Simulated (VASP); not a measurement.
# Cs3Bi2I9 (P6_3/mmc) in VASP: electric field gradients with PBEsol

Aim: the electric field gradients of Cs3Bi2I9 with PBEsol.

Everything below comes from runs of VASP 6.6.1. Logs are shortened: lines on timing, memory, paths and dates and some standing lists are left out, and cuts for length are marked.

## 1. The cell of the first run

Symmetry: P6_3/mmc, No. 194, hexagonal system. Conventional cell: a = 8.328 Å, b = 8.328 Å, c = 21.285 Å, α = 90.00°, β = 90.00°, γ = 120.00°. Cs (site symmetry 3m) has 12 I at 4.05 to 4.50 Å and 4 Bi at 4.79 to 5.16 Å within 5.3 Å. Within 5.5 Å of Cs (site symmetry -6m2) lie 12 I at 4.17 to 4.28 Å and 6 Bi at 5.20 Å. Within 4.0 Å of Bi (site symmetry 3m) lie 6 I at 2.95 to 3.19 Å and 1 Bi at 3.99 Å. Within 4.4 Å of I (site symmetry m) lie 1 Bi at 2.95 Å and 8 I at 4.03 to 4.37 Å and 4 Cs at 4.05 to 4.28 Å. I (site symmetry mm2) has 2 Bi at 3.19 Å and 8 I at 4.01 to 4.37 Å and 4 Cs at 4.17 to 4.50 Å within 4.5 Å.

## 2. Electric field gradients, PBEsol

Input file INCAR:

```
SYSTEM = Cs3Bi2I9
PREC     = Accurate       ! precision mode
ENCUT    = 400            ! plane-wave cutoff, eV
EDIFF    = 1E-8           ! SCF threshold, eV
ISMEAR   = 0              ! smearing method
SIGMA    = 0.01           ! smearing width, eV
LREAL    = .FALSE.        ! projectors in reciprocal space
LASPH    = .TRUE.         ! aspherical terms in the spheres
NELM     = 120            ! most SCF steps
ALGO     = Normal         ! electronic algorithm
ISIF     = 2              ! what is computed and relaxed
LWAVE    = .FALSE.        ! write WAVECAR
LCHARG   = .FALSE.        ! write CHGCAR
GGA      = PS             ! functional
LEFG     = .TRUE.       
NBANDS   = 140            ! bands
GGA_COMPAT= .FALSE.
```

Input file KPOINTS:

```
Automatic mesh
0
G
  3 3 1
  0 0 0
```

Input file POSCAR:

```
Cs3Bi2I9
1.0
    8.3283961170      0.0000000000      0.0000000000
   -4.1641980585      7.2126026101      0.0000000000
    0.0000000000      0.0000000000     21.2845602507
Cs Bi I
6 4 18
Direct
    0.3333333333      0.6666666667      0.0688485448
    0.6666666667      0.3333333333      0.5688485448
    0.3333333333      0.6666666667      0.4311514552
    0.6666666667      0.3333333333      0.9311514552
    0.0000000000      0.0000000000      0.2500000000
    0.0000000000      0.0000000000      0.7500000000
    0.3333333333      0.6666666667      0.8436251569
    0.6666666667      0.3333333333      0.3436251569
    0.3333333333      0.6666666667      0.6563748431
    0.6666666667      0.3333333333      0.1563748431
    0.8388494986      0.6776989972      0.0812060037
    0.1611505014      0.8388494986      0.5812060037
    0.3223010028      0.1611505014      0.0812060037
    0.1611505014      0.3223010028      0.5812060037
    0.8388494986      0.1611505014      0.0812060037
    0.6776989972      0.8388494986      0.5812060037
    0.3223010028      0.1611505014      0.4187939963
    0.1611505014      0.8388494986      0.9187939963
    0.8388494986      0.6776989972      0.4187939963
    0.6776989972      0.8388494986      0.9187939963
    0.8388494986      0.1611505014      0.4187939963
    0.1611505014      0.3223010028      0.9187939963
    0.4936474701      0.9872949401      0.2500000000
    0.5063525299      0.4936474701      0.7500000000
    0.0127050599      0.5063525299      0.2500000000
    0.5063525299      0.0127050599      0.7500000000
    0.4936474701      0.5063525299      0.2500000000
    0.9872949401      0.4936474701      0.7500000000
```

Potentials or basis: VASP PAW PBE potentials, release 64 (Cs_sv, Bi_d, I).

The run is started by

```bash
cat potpaw_PBE.64/Cs_sv/POTCAR potpaw_PBE.64/Bi_d/POTCAR potpaw_PBE.64/I/POTCAR > POTCAR
mpirun -np 1 vasp_std > vasp.out
```

OUTCAR:

```text
SYSTEM = Cs3Bi2I9
   PREC = Accurate
   ENCUT = 400
   EDIFF = 1E-8
   ISMEAR = 0
   LREAL = .FALSE.
   LASPH = .TRUE.
   NELM = 120
   ISIF = 2
   GGA = PS

 ion  position               nearest neighbor table
   1  0.333  0.667  0.069-
   2  0.667  0.333  0.569-
   3  0.333  0.667  0.431-
   4  0.667  0.333  0.931-
   5  0.000  0.000  0.250-
   6  0.000  0.000  0.750-
   7  0.333  0.667  0.844-  18 2.95  22 2.95  20 2.95  26 3.19  28 3.19  24 3.19
   8  0.667  0.333  0.344-  21 2.95  19 2.95  17 2.95  23 3.19  25 3.19  27 3.19
   9  0.333  0.667  0.656-  12 2.95  14 2.95  16 2.95  26 3.19  28 3.19  24 3.19
  10  0.667  0.333  0.156-  15 2.95  11 2.95  13 2.95  23 3.19  25 3.19  27 3.19
  11  0.839  0.678  0.081-  10 2.95
  12  0.161  0.839  0.581-   9 2.95
  13  0.322  0.161  0.081-  10 2.95
  14  0.161  0.322  0.581-   9 2.95
  15  0.839  0.161  0.081-  10 2.95
  16  0.678  0.839  0.581-   9 2.95
  17  0.322  0.161  0.419-   8 2.95
  18  0.161  0.839  0.919-   7 2.95
  19  0.839  0.678  0.419-   8 2.95
  20  0.678  0.839  0.919-   7 2.95
  21  0.839  0.161  0.419-   8 2.95
  22  0.161  0.322  0.919-   7 2.95
  23  0.494  0.987  0.250-   8 3.19  10 3.19
  24  0.506  0.494  0.750-   7 3.19   9 3.19
  25  0.013  0.506  0.250-   8 3.19  10 3.19
  26  0.506  0.013  0.750-   7 3.19   9 3.19
  27  0.494  0.506  0.250-   8 3.19  10 3.19
  28  0.987  0.494  0.750-   7 3.19   9 3.19

  LATTYP: Found a hexagonal cell.
 ALAT       =     8.3283961170
 C/A-ratio  =     2.5556613725

  Lattice vectors:

 A1 = (   8.3283961170,   0.0000000000,   0.0000000000)
 A2 = (  -4.1641980585,   7.2126026101,   0.0000000000)
 A3 = (   0.0000000000,   0.0000000000,  21.2845602507)

Analysis of symmetry for initial positions (statically):
=====================================================================
 Subroutine PRICEL returns:
 Original cell was already a primitive cell.

 Routine SETGRP: Setting up the symmetry group for a
 hexagonal supercell.

 Subroutine GETGRP returns: Found 24 space group operations
 (whereof 12 operations were pure point group operations)
 out of a pool of 24 trial point group operations.

The static configuration has the point symmetry D_3d.
 The point group associated with its full space group is D_6h.

Analysis of symmetry for dynamics (positions and initial velocities):
=====================================================================
 Subroutine PRICEL returns:
 Original cell was already a primitive cell.

 Routine SETGRP: Setting up the symmetry group for a
 hexagonal supercell.

 Subroutine GETGRP returns: Found 24 space group operations
 (whereof 12 operations were pure point group operations)
 out of a pool of 24 trial point group operations.

The dynamic configuration has the point symmetry D_3d.
 The point group associated with its full space group is D_6h.

 Subroutine INISYM returns: Found 24 space group operations
 (whereof 12 operations are pure point group operations),
 and found     1 'primitive' translations

----------------------------------------------------------------------------------------

                                     Primitive cell

  volume of cell :    1278.5510

  direct lattice vectors                    reciprocal lattice vectors
     8.328396117  0.000000000  0.000000000     0.120071138  0.069323104  0.000000000
    -4.164198059  7.212602610  0.000000000     0.000000000  0.138646208  0.000000000
     0.000000000  0.000000000 21.284560251     0.000000000  0.000000000  0.046982413

  length of vectors
     8.328396117  8.328396117 21.284560251     0.138646208  0.138646208  0.046982413
[... 110 lines left out ...]
   NELM   =    120;   NELMIN=  2; NELMDL= -5     # of ELM steps
   EDIFF  = 0.1E-07   stopping-criterion for ELM
   LREAL  =      F    real-space projection
   EDIFFG = 0.1E-06   stopping-criterion for IOM
   NSW    =      0    number of steps for IOM
   IBRION =     -1    ionic relax: 0-MD 1-quasi-New 2-CG
   NFREE  =      0    steps in history (QN), initial steepest desc. (CG)
   ISIF   =      2    stress and relaxation
   ISYM   =      2    0-nonsym 1-usesym 2-fastsym
   POTIM  = 0.5000    time-step for ionic-motion
   TEBEG  =    0.0;   TEEND  =   0.0 temperature during run
   PSTRESS=    0.0 pullay stress
   NELECT =     240.0000    total number of electrons
   NUPDOWN=      -1.0000    fix difference up-down
   EMIN   =  10.00;   EMAX   =-10.00  energy-range for DOS
   EFERMI =   0.00;   METHOD = LEGACY
   ISMEAR =     0;   SIGMA  =   0.01  broadening in eV -4-tet -1-fermi 0-gaus
   EFERMI_NEDOS =   21; number of points for ismear=-14 and -15
   IALGO  =     38    algorithm
   IMIX   =      4    mixing-type and parameters
     AMIX     =   0.40;   BMIX     =  1.00
     AMIX_MAG =   1.60;   BMIX_MAG =  1.00
  volume/ion in A,a.u.               =      45.66       308.15
  Fermi-wavevector in a.u.,A,eV,Ry     =   0.937359  1.771351 11.954645  0.878642
  Thomas-Fermi vector in A             =   2.064462
   LORBIT       =      0    0 simple, 1 ext, 2 COOP (PROOUT), +10 PAW based schemes
   GGA     = PS    functional components
   LHFCALC =     F    Hartree Fock is set to
   AEXX    =    0.0000 exact exchange contribution
   IVDW    =     0    specifies the selected vdW correction
   LEPSILON=     F    determine dielectric tensor
   LRPA    =     F    only Hartree local field effects (RPA)
 non-spin polarized calculation
 Gauss-broadening in eV      SIGMA  =   0.01
  energy-cutoff  :      400.00
  volume of cell :     1278.55
 maximum number of plane-waves:     23268
 NGX is ok and might be reduce to    54
   NGX = 27   NGY = 27   NGZ = 69

 number of electron     240.0000052 magnetization

 Free energy of the ion-electron system (eV)
  ---------------------------------------------------
  ext. energy  EPLUGINS =         0.00000000
  ---------------------------------------------------
  free energy    TOTEN  =       -81.17568685 eV

  energy without entropy =      -81.17568685  energy(sigma->0) =      -81.17568685

 E-fermi :   1.8046     XC(G=0):  -8.0015

 val. band max:        1.7388059559   @ k =   0.3333   0.3333   0.0000
 cond. band min:       3.7712677254   @ k =   0.0000   0.0000   0.0000
 fundamental gap:      2.0324617695
 Fermi energy:         1.8045746127

 k-point     1 :       0.0000    0.0000    0.0000
  band No.  band energies     occupation
      1     -20.7758      2.00000
      2     -20.7758      2.00000
      3     -20.7758      2.00000
      4     -20.7758      2.00000
      5     -20.7695      2.00000
      6     -20.7695      2.00000
[... 394 lines left out ...]
    131       5.0943      0.00000
    132       5.0943      0.00000
 [bands above 132 left out]

------------------------ aborting loop because EDIFF is reached ----------------------------------------

  FORCE on cell =-STRESS in cart. coord.  units (eV):
  Direction    XX          YY          ZZ          XY          YZ          ZX
  --------------------------------------------------------------------------------------
  -------------------------------------------------------------------------------------
  Total        0.1366184      0.1366184      0.0548198     -0.0000000      0.0000000      0.0000000
  in kB        0.1711992      0.1711992      0.0686958     -0.0000000      0.0000000      0.0000000
  external PRESSURE =       0.1370314 kB  Pullay stress =       0.0000000 kB

 VOLUME and BASIS-vectors are now :
 -----------------------------------------------------------------------------
  energy-cutoff  :      400.00
  volume of cell :     1278.55
      direct lattice vectors                 reciprocal lattice vectors
     8.328396117  0.000000000  0.000000000     0.120071138  0.069323104  0.000000000
    -4.164198059  7.212602610  0.000000000     0.000000000  0.138646208  0.000000000
     0.000000000  0.000000000 21.284560251     0.000000000  0.000000000  0.046982413

 POSITION                                       TOTAL-FORCE (eV/Angst)
 -----------------------------------------------------------------------------------
     -0.00000      4.80840      1.46541        -0.000000     -0.000000      0.005898
      4.16420      2.40420     12.10769        -0.000000     -0.000000      0.005898
     -0.00000      4.80840      9.17687        -0.000000     -0.000000     -0.005898
      4.16420      2.40420     19.81915        -0.000000     -0.000000     -0.005898
      0.00000      0.00000      5.32114        -0.000000     -0.000000      0.000000
      0.00000      0.00000     15.96342        -0.000000     -0.000000      0.000000
[... 20 lines left out ...]
      2.00274      3.65212      5.32114         0.002756     -0.001591      0.000000
      6.16694      3.56048     15.96342         0.002756      0.001591      0.000000
 -----------------------------------------------------------------------------------
    total drift:                               -0.000001      0.000001     -0.000000

  FREE ENERGIE OF THE ION-ELECTRON SYSTEM (eV)
  ---------------------------------------------------
  free  energy   TOTEN  =       -81.1756868459 eV

  energy  without entropy=      -81.1756868459  energy(sigma->0) =      -81.17568685

 Electric field gradients (V/A^2)
---------------------------------------------------------------------
 ion       V_xx      V_yy      V_zz      V_xy      V_xz      V_yz
---------------------------------------------------------------------
   1      -6.847    -6.846    13.692     0.001    -0.000     0.000
   2      -6.847    -6.846    13.692     0.001     0.000    -0.000
   3      -6.847    -6.846    13.692     0.001     0.000    -0.000
   4      -6.847    -6.846    13.692     0.001    -0.000     0.000
   5      -0.806    -0.805     1.611     0.001    -0.000     0.000
   6      -0.806    -0.805     1.611     0.001     0.000    -0.000
[... 20 lines left out ...]
  27      74.348  -135.027    60.679  -181.324    -0.000     0.000
  28      74.348  -135.026    60.679   181.324    -0.000     0.000
---------------------------------------------------------------------

 Electric field gradients after diagonalization (V/A^2)
 (convention: |V_zz| > |V_xx| > |V_yy|)
----------------------------------------------------------------------
 ion       V_xx      V_yy      V_zz     asymmetry (V_yy - V_xx)/ V_zz
----------------------------------------------------------------------
   1      -6.848    -6.845    13.692       0.000
   2      -6.848    -6.845    13.692       0.000
   3      -6.848    -6.845    13.692       0.000
   4      -6.848    -6.845    13.692       0.000
   5      -0.807    -0.804     1.611       0.002
   6      -0.807    -0.804     1.611       0.002
[... 20 lines left out ...]
  27     179.035    60.679  -239.714       0.494
  28     179.035    60.679  -239.714       0.494
----------------------------------------------------------------------

           NMR quadrupolar parameters

 Cq : quadrupolar parameter    Cq=e*Q*V_zz/h
 eta: asymmetry parameters     (V_yy - V_xx)/ V_zz
 Q  : nuclear electric quadrupole moment in mb (millibarn)
----------------------------------------------------------------------
 ion       Cq(MHz)       eta       Q (mb)
----------------------------------------------------------------------
   1       0.033       0.000       1.000
   2       0.033       0.000       1.000
   3       0.033       0.000       1.000
   4       0.033       0.000       1.000
   5       0.004       0.002       1.000
   6       0.004       0.002       1.000
[... 20 lines left out ...]
  27      -0.580       0.494       1.000
  28      -0.580       0.494       1.000
----------------------------------------------------------------------
```

Run time: 31 min. Hardware: 1 thread of Intel Xeon 8259CL, shared host; peak memory 0.92 GiB.

What came out:

```
Free energy                             : -81.1757 eV
Pressure                                : 0.0 GPa
Largest force                           : 0.006 eV/Å
Band gap on the k mesh                  : 2.03 eV (least direct gap 2.18 eV)
Largest electric field gradient by atom : Cs +13.7, +1.6 (each value once); Bi -25.4; I +428.0, -239.7 (each value once) V/Å²
```

Forces in eV/Å, atoms in the order of the input:
```
Cs   0.000  0.000  0.006
Cs   0.000  0.000  0.006
Cs   0.000  0.000 -0.006
Cs   0.000  0.000 -0.006
Cs   0.000  0.000  0.000
Cs   0.000  0.000  0.000
Bi   0.000  0.000 -0.004
Bi   0.000  0.000 -0.004
Bi   0.000  0.000  0.004
Bi   0.000  0.000  0.004
I    0.000  0.001 -0.003
I   -0.001  0.000 -0.003
I   -0.001  0.000 -0.003
I    0.000 -0.001 -0.003
I    0.001  0.000 -0.003
I    0.001  0.000 -0.003
I   -0.001  0.000  0.003
I   -0.001  0.000  0.003
I    0.000  0.001  0.003
I    0.001  0.000  0.003
I    0.001  0.000  0.003
I    0.000 -0.001  0.003
I    0.000  0.003  0.000
I   -0.003  0.002  0.000
I   -0.003 -0.002  0.000
I    0.000 -0.003  0.000
I    0.003 -0.002  0.000
I    0.003  0.002  0.000
```

Levels at points of the mesh, in eV from the valence-band top:
| k point | band 117 | band 118 | band 119 | band 120 | band 121 | band 122 | band 123 | band 124 |
| --- | --- | --- | --- | --- | --- | --- | --- | --- |
| (0.00, 0.00, 0.00) | -0.28 | -0.25 | -0.25 | -0.14 | 2.03 | 2.23 | 2.32 | 2.55 |

Electric field gradients, principal values (V/Å²):
| atom | least | middle | greatest (by size) |
| --- | --- | --- | --- |
| 1 Cs | -6.845 | -6.848 | 13.692 |
| 2 Cs | -6.845 | -6.848 | 13.692 |
| 3 Cs | -6.845 | -6.848 | 13.692 |
| 4 Cs | -6.845 | -6.848 | 13.692 |
| 5 Cs | -0.804 | -0.807 | 1.611 |
| 6 Cs | -0.804 | -0.807 | 1.611 |
| 7 Bi | 12.702 | 12.703 | -25.405 |
| 8 Bi | 12.702 | 12.703 | -25.405 |
| 9 Bi | 12.702 | 12.703 | -25.405 |
| 10 Bi | 12.702 | 12.703 | -25.405 |
| 11 I | -213.019 | -214.943 | 427.962 |
| 12 I | -213.019 | -214.943 | 427.962 |
| 13 I | -213.019 | -214.943 | 427.962 |
| 14 I | -213.019 | -214.943 | 427.962 |
| 15 I | -213.019 | -214.943 | 427.962 |
| 16 I | -213.019 | -214.943 | 427.962 |
| 17 I | -213.019 | -214.943 | 427.962 |
| 18 I | -213.019 | -214.943 | 427.962 |
| 19 I | -213.019 | -214.943 | 427.962 |
| 20 I | -213.019 | -214.943 | 427.962 |
| 21 I | -213.019 | -214.943 | 427.962 |
| 22 I | -213.019 | -214.943 | 427.962 |
| 23 I | 60.679 | 179.035 | -239.714 |
| 24 I | 60.679 | 179.035 | -239.714 |
| 25 I | 60.679 | 179.035 | -239.714 |
| 26 I | 60.679 | 179.035 | -239.714 |
| 27 I | 60.679 | 179.035 | -239.714 |
| 28 I | 60.679 | 179.035 | -239.714 |

Caveat: without QUAD_EFG the Cq values of the log hold for a quadrupole moment of 1 mb, not for the nuclei; the PAW data sets were made with another functional, which shifts forces and pressure a little; spin-orbit coupling is left out, which moves the levels of the heavy elements. A k mesh can miss the band edges.
